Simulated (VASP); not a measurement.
# YMg3 (P-6m2) in VASP: notebook

The runs below take YMg3 through single point, with PBEsol+D3(BJ).

Everything below comes from runs of VASP 6.6.1. Logs are shortened: lines on timing, memory, paths and dates and some standing lists are left out, and cuts for length are marked.

## Step 1: The cell of the first run

It takes space group P-6m2 (No. 187, hexagonal). The conventional cell has a = 3.308 Å, b = 3.308 Å, c = 10.932 Å, α = 90.00°, β = 90.00°, γ = 120.00°. Y (site symmetry -6m2) has 6 Y at 3.31 Å and 6 Mg at 3.41 Å within 4.4 Å. Within 4.3 Å of Mg (site symmetry -6m2) lie 12 Mg at 3.26 to 3.31 Å. Within 4.3 Å of Mg (site symmetry 3m) lie 9 Mg at 3.26 to 3.31 Å and 3 Y at 3.41 Å.

## Step 2: Single point, PBEsol+D3(BJ)

INCAR

```
SYSTEM = YMg3
PREC     = Accurate       ! precision mode
ENCUT    = 750            ! plane-wave cutoff, eV
EDIFF    = 1E-6           ! SCF threshold, eV
ISMEAR   = 1              ! smearing method
SIGMA    = 0.01           ! smearing width, eV
LREAL    = .FALSE.        ! projectors in reciprocal space
LASPH    = .TRUE.         ! aspherical terms in the spheres
NELM     = 120            ! most SCF steps
ALGO     = Normal         ! electronic algorithm
ISIF     = 2              ! what is computed and relaxed
LWAVE    = .FALSE.        ! write WAVECAR
LCHARG   = .FALSE.        ! write CHGCAR
GGA      = PS             ! functional
IVDW     = 12             ! dispersion correction
NBANDS   = 28             ! bands
ISYM     = 0            
GGA_COMPAT= .FALSE.
```

KPOINTS

```
Automatic mesh
0
Gamma
  8 8 2
  0.5 0.5 0.5
```

POSCAR

```
YMg3
1.0
    3.3079852100      0.0000000000      0.0000000000
   -1.6539926100      2.8647992300      0.0000000000
    0.0000000000      0.0000000000     10.9322850000
Y Mg
1 3
Direct
    0.6666666705      0.3333333310      0.5000000000
    0.6666666705      0.3333333310      0.0000000000
    0.3333333295      0.6666666690      0.2421180000
    0.3333333295      0.6666666690      0.7578820000
```

Potentials or basis: VASP PAW PBE potentials, release 64 (Y_sv, Mg_sv).

The run is started by

```
$ cat potpaw_PBE.64/Y_sv/POTCAR potpaw_PBE.64/Mg_sv/POTCAR > POTCAR
$ mpirun -np 1 vasp_std > vasp.out
```

OUTCAR:

```text
SYSTEM = YMg3
   PREC = Accurate
   ENCUT = 750
   EDIFF = 1E-6
   ISMEAR = 1
   LREAL = .FALSE.
   LASPH = .TRUE.
   NELM = 120
   ISIF = 2
   GGA = PS
   IVDW = 12
   ISYM = 0
 IVDW          = 12

 ion  position               nearest neighbor table
   1  0.667  0.333  0.500-
   2  0.667  0.333  0.000-
   3  0.333  0.667  0.242-
   4  0.333  0.667  0.758-

IMPORTANT INFORMATION: All symmetrisations will be switched off!
NOSYMM: (Re-)initialisation of all symmetry stuff for point group C_1.

----------------------------------------------------------------------------------------

                                     Primitive cell

  volume of cell :     103.6021

  direct lattice vectors                    reciprocal lattice vectors
     3.307985210  0.000000000  0.000000000     0.302298812  0.174532301  0.000000000
    -1.653992610  2.864799230  0.000000000     0.000000000  0.349064601  0.000000000
     0.000000000  0.000000000 10.932285000     0.000000000  0.000000000  0.091472185

  length of vectors
     3.307985210  3.307985215 10.932285000     0.349064601  0.349064601  0.091472185

  position of ions in fractional coordinates (direct lattice)
     0.666666670  0.333333331  0.500000000
     0.666666670  0.333333331  0.000000000
     0.333333330  0.666666669  0.242118000
     0.333333330  0.666666669  0.757882000

  ion indices of the primitive-cell ions
   primitive index   ion index
                 1           1
                 2           2
                 3           3
                 4           4

----------------------------------------------------------------------------------------

 KPOINTS: Automatic mesh

Automatic generation of k-mesh.
 Grid dimensions read from file:
 generate k-points for:    8    8    2

 Generating k-lattice:

  Cartesian coordinates                     Fractional coordinates (reciprocal lattice)
     0.037787352  0.021816538  0.000000000     0.125000000  0.000000000  0.000000000
     0.000000000  0.043633075  0.000000000     0.000000000  0.125000000  0.000000000
     0.000000000  0.000000000  0.045736093     0.000000000  0.000000000  0.500000000

  Length of vectors
     0.043633075  0.043633075  0.045736093

  Shift w.r.t. Gamma in fractional coordinates (k-lattice)
     0.500000000  0.500000000  0.500000000

 Subroutine IBZKPT returns following result:
 ===========================================

 Found    192 irreducible k-points:

 Following reciprocal coordinates:
            Coordinates               Weight
  0.062500  0.062500  0.250000      2.000000
 -0.062500  0.125000  0.250000      2.000000
 -0.125000  0.062500  0.250000      2.000000
 -0.062500 -0.062500  0.250000      2.000000
  0.062500 -0.125000  0.250000      2.000000
  0.125000 -0.062500  0.250000      2.000000
[... 16 lines left out ...]
  0.062500 -0.375000  0.250000      2.000000
  0.375000 -0.312500  0.250000      2.000000
 [... further k-points ...]
   k-points           NKPTS =    192   k-points in BZ     NKDIM =    192   number of bands    NBANDS=     28
   number of dos      NEDOS =    301   number of ions     NIONS =      4
   total plane-waves  NPLWV =  88200
   dimension x,y,z NGX =    30 NGY =   30 NGZ =   98
   dimension x,y,z NGXF=    60 NGYF=   60 NGZF=  196
   ions per type =               1   3
   NGX,Y,Z   is equivalent  to a cutoff of  15.08, 15.08, 14.90 a.u.
   NGXF,Y,Z  is equivalent  to a cutoff of  30.15, 30.15, 29.81 a.u.
 SYSTEM =  YMg3
   PREC   = accura    normal or accurate (medium, high low for compatibility)
   ISTART =      0    job   : 0-new  1-cont  2-samecut
   ICHARG =      2    charge: 1-file 2-atom 10-const
   ISPIN  =      1    spin polarized calculation?
   LNONCOLLINEAR =      F non collinear calculations
   LSORBIT =      F    spin-orbit coupling
   LASPH  =      T    aspherical Exc in radial PAW
   ENCUT  =  750.0 eV  55.12 Ry    7.42 a.u.   7.39  7.39 24.41*2*pi/ulx,y,z
   NELM   =    120;   NELMIN=  2; NELMDL= -5     # of ELM steps
   EDIFF  = 0.1E-05   stopping-criterion for ELM
   LREAL  =      F    real-space projection
   EDIFFG = 0.1E-04   stopping-criterion for IOM
   NSW    =      0    number of steps for IOM
   IBRION =     -1    ionic relax: 0-MD 1-quasi-New 2-CG
   NFREE  =      0    steps in history (QN), initial steepest desc. (CG)
   ISIF   =      2    stress and relaxation
   ISYM   =      0    0-nonsym 1-usesym 2-fastsym
   POTIM  = 0.5000    time-step for ionic-motion
   TEBEG  =    0.0;   TEEND  =   0.0 temperature during run
   PSTRESS=    0.0 pullay stress
   NELECT =      41.0000    total number of electrons
   NUPDOWN=      -1.0000    fix difference up-down
   EMIN   =  10.00;   EMAX   =-10.00  energy-range for DOS
   EFERMI =   0.00;   METHOD = LEGACY
   ISMEAR =     1;   SIGMA  =   0.01  broadening in eV -4-tet -1-fermi 0-gaus
   EFERMI_NEDOS =   21; number of points for ismear=-14 and -15
   IALGO  =     38    algorithm
   IMIX   =      4    mixing-type and parameters
     AMIX     =   0.40;   BMIX     =  1.00
     AMIX_MAG =   1.60;   BMIX_MAG =  1.00
  volume/ion in A,a.u.               =      25.90       174.79
  Fermi-wavevector in a.u.,A,eV,Ry     =   1.201932  2.271322 19.655527  1.444640
  Thomas-Fermi vector in A             =   2.337727
   LORBIT       =      0    0 simple, 1 ext, 2 COOP (PROOUT), +10 PAW based schemes
   GGA     = PS    functional components
   LHFCALC =     F    Hartree Fock is set to
   AEXX    =    0.0000 exact exchange contribution
   IVDW    =    12    specifies the selected vdW correction
   LEPSILON=     F    determine dielectric tensor
   LRPA    =     F    only Hartree local field effects (RPA)
 non-spin polarized calculation
 Methfessel and Paxton  Order N= 1 SIGMA  =   0.01
  energy-cutoff  :      750.00
  volume of cell :      103.60
 maximum number of plane-waves:      4861
 NGX is ok and might be reduce to    30
   NGX = 15   NGY = 15   NGZ = 49

 number of electron      41.0000027 magnetization

 Free energy of the ion-electron system (eV)
  ---------------------------------------------------
  ext. energy  EPLUGINS =         0.00000000
  ---------------------------------------------------
  free energy    TOTEN  =       -11.89303806 eV

  energy without entropy =      -11.89286331  energy(sigma->0) =      -11.89297981

 E-fermi :   2.4076     XC(G=0):  -8.9304

 val. band max:        2.4039349458   @ k =  -0.4375   0.5000  -0.2500
 cond. band min:       2.4117537149   @ k =  -0.1875   0.2500  -0.2500
 fundamental gap:      0.0078187691
 Fermi energy:         2.4076176248

 k-point     1 :       0.0625    0.0625    0.2500
  band No.  band energies     occupation
      1     -73.3580      2.00000
      2     -73.1739      2.00000
      3     -73.1738      2.00000
      4     -40.3069      2.00000
      5     -40.3052      2.00000
      6     -40.3040      2.00000
[... 20 lines left out ...]
     27       7.9030      0.00000
     28      10.3101      0.00000

 k-point     2 :      -0.0625    0.1250    0.2500
  band No.  band energies     occupation
      1     -73.3580      2.00000
      2     -73.1739      2.00000
      3     -73.1738      2.00000
      4     -40.3069      2.00000
      5     -40.3052      2.00000
      6     -40.3040      2.00000
[... 20 lines left out ...]
     27       7.9030      0.00000
     28      10.3100      0.00000

 k-point     3 :      -0.1250    0.0625    0.2500
  band No.  band energies     occupation
      1     -73.3580      2.00000
      2     -73.1739      2.00000
      3     -73.1738      2.00000
      4     -40.3069      2.00000
      5     -40.3052      2.00000
      6     -40.3040      2.00000
[... 20 lines left out ...]
     27       7.9030      0.00000
     28      10.3100      0.00000

 k-point     4 :      -0.0625   -0.0625    0.2500
  band No.  band energies     occupation
      1     -73.3580      2.00000
      2     -73.1739      2.00000
      3     -73.1738      2.00000
      4     -40.3069      2.00000
      5     -40.3052      2.00000
      6     -40.3040      2.00000
[... 20 lines left out ...]
     27       7.9030      0.00000
     28      10.3100      0.00000

 k-point     5 :       0.0625   -0.1250    0.2500
  band No.  band energies     occupation
      1     -73.3580      2.00000
      2     -73.1739      2.00000
      3     -73.1738      2.00000
      4     -40.3069      2.00000
      5     -40.3052      2.00000
      6     -40.3040      2.00000
[... 20 lines left out ...]
     27       7.9030      0.00000
     28      10.3100      0.00000

 k-point     6 :       0.1250   -0.0625    0.2500
  band No.  band energies     occupation
      1     -73.3580      2.00000
      2     -73.1739      2.00000
      3     -73.1738      2.00000
      4     -40.3069      2.00000
      5     -40.3052      2.00000
      6     -40.3040      2.00000
[... 463 lines left out ...]
      5     -40.3069      2.00000
      6     -40.3055      2.00000
[... 20 lines left out ...]
     27       6.3386      0.00000
     28       7.4345      0.00000

 k-point    22 :      -0.3125   -0.0625    0.2500
  band No.  band energies     occupation
      1     -73.3572      2.00000
      2     -73.1731      2.00000
      3     -73.1730      2.00000
      4     -40.3157      2.00000
      5     -40.3069      2.00000
      6     -40.3055      2.00000
[... 20 lines left out ...]
     27       6.3386      0.00000
     28       7.4345      0.00000

 k-point    23 :       0.0625   -0.3750    0.2500
  band No.  band energies     occupation
      1     -73.3572      2.00000
      2     -73.1731      2.00000
      3     -73.1730      2.00000
      4     -40.3157      2.00000
      5     -40.3069      2.00000
      6     -40.3055      2.00000
[... 20 lines left out ...]
     27       6.3386      0.00000
     28       7.4345      0.00000

 k-point    24 :       0.3750   -0.3125    0.2500
  band No.  band energies     occupation
      1     -73.3572      2.00000
      2     -73.1731      2.00000
      3     -73.1730      2.00000
      4     -40.3157      2.00000
      5     -40.3069      2.00000
      6     -40.3055      2.00000
[... 20 lines left out ...]
     27       6.3386      0.00000
     28       7.4345      0.00000

 [... further k-points ...]

------------------------ aborting loop because EDIFF is reached ----------------------------------------

 Edisp (eV)   -1.14279

 E8    (eV) :    -0.7909

  FORCE on cell =-STRESS in cart. coord.  units (eV):
  Direction    XX          YY          ZZ          XY          YZ          ZX
  --------------------------------------------------------------------------------------
  -------------------------------------------------------------------------------------
  Total      -1.84220    -1.84227    -2.85422     0.00003     0.00000    -0.00000
  in kB     -28.48908   -28.49014   -44.13972     0.00039     0.00000    -0.00005
  external pressure =      -33.71 kB  Pullay stress =        0.00 kB

 VOLUME and BASIS-vectors are now :
 -----------------------------------------------------------------------------
  energy-cutoff  :      750.00
  volume of cell :      103.60
      direct lattice vectors                 reciprocal lattice vectors
     3.307985210  0.000000000  0.000000000     0.302298812  0.174532301  0.000000000
    -1.653992610  2.864799230  0.000000000     0.000000000  0.349064601  0.000000000
     0.000000000  0.000000000 10.932285000     0.000000000  0.000000000  0.091472185

 POSITION                                       TOTAL-FORCE (eV/Angst)
 -----------------------------------------------------------------------------------
      1.65399      0.95493      5.46614        -0.000002     -0.000002     -0.000023
      1.65399      0.95493      0.00000        -0.000001      0.000006      0.000004
     -0.00000      1.90987      2.64690        -0.000006     -0.000001     -0.065667
     -0.00000      1.90987      8.28538         0.000009     -0.000003      0.065686
 -----------------------------------------------------------------------------------
    total drift:                                0.000014      0.000008      0.000095

  FREE ENERGIE OF THE ION-ELECTRON SYSTEM (eV)
  ---------------------------------------------------
  free  energy   TOTEN  =       -13.0358251188 eV

  energy  without entropy=      -13.0356503722  energy(sigma->0) =      -13.03576687
```

It took 9.9 min on 1 thread of Intel Xeon 6975P-C (Granite Rapids), shared host; peak memory 0.96 GiB.

What came out:

* Free energy: -13.0358 eV
* Pressure: -3.4 GPa
* Largest force: 0.066 eV/Å
* Band gap on the k mesh: zero (an odd number of electrons rules out a gap without spin polarisation)
* Dispersion energy per atom: -0.286 eV

Forces in eV/Å, atoms in the order of the input:
```
Y    0.000  0.000  0.000
Mg   0.000  0.000  0.000
Mg   0.000  0.000 -0.066
Mg   0.000  0.000  0.066
```

Stress tensor (GPa, compression positive):
```
-2.85  0.00  0.00
 0.00 -2.85  0.00
 0.00  0.00 -4.41
```

Caveat: the cell stands under tension; the PAW data sets were made with another functional, which shifts forces and pressure a little.

## Step 3: Single point, PBEsol+D3(BJ)

INCAR: that of step 2 with these lines changed.

```diff
@@ -2,3 +2,3 @@
 PREC     = Accurate       ! precision mode
-ENCUT    = 750            ! plane-wave cutoff, eV
+ENCUT    = 600            ! plane-wave cutoff, eV
 EDIFF    = 1E-6           ! SCF threshold, eV
```

KPOINTS is that of step 2.

POSCAR is that of step 2.

Potentials or basis: VASP PAW PBE potentials, release 64 (Y_sv, Mg_sv).

The run is started by

```
$ cat potpaw_PBE.64/Y_sv/POTCAR potpaw_PBE.64/Mg_sv/POTCAR > POTCAR
$ mpirun -np 1 vasp_std > vasp.out
```

Run time: 13 min. Hardware: 1 thread of Intel Xeon Platinum 8488C (Sapphire Rapids), shared host; peak memory 0.73 GiB.

Results (log left out):

```
Free energy                : -13.0647 eV
Pressure                   : -3.2 GPa
Largest force              : 0.067 eV/Å
Band gap on the k mesh     : zero (an odd number of electrons rules out a gap without spin polarisation)
Dispersion energy per atom : -0.286 eV
```

Forces in eV/Å, atoms in the order of the input:
```
Y    0.000  0.000  0.000
Mg   0.000  0.000  0.000
Mg   0.000  0.000 -0.067
Mg   0.000  0.000  0.067
```

Stress tensor (GPa, compression positive):
```
-2.70  0.00  0.00
 0.00 -2.70  0.00
 0.00  0.00 -4.17
```

Levels at points of the mesh, in eV from the Fermi level:
| k point | band 17 | band 18 | band 19 | band 20 | band 21 | band 22 | band 23 | band 24 |
| --- | --- | --- | --- | --- | --- | --- | --- | --- |
| (0.06, 0.06, 0.25) | -6.01 | -5.12 | -3.75 | -2.09 | -0.48 | 1.72 | 1.93 | 2.47 |

Caveat: the cutoff is under 1.25 times the usual one of these potentials, so pressure, stress and relaxed cells hold a basis-set (Pulay) error; the cell stands under tension; the PAW data sets were made with another functional, which shifts forces and pressure a little.
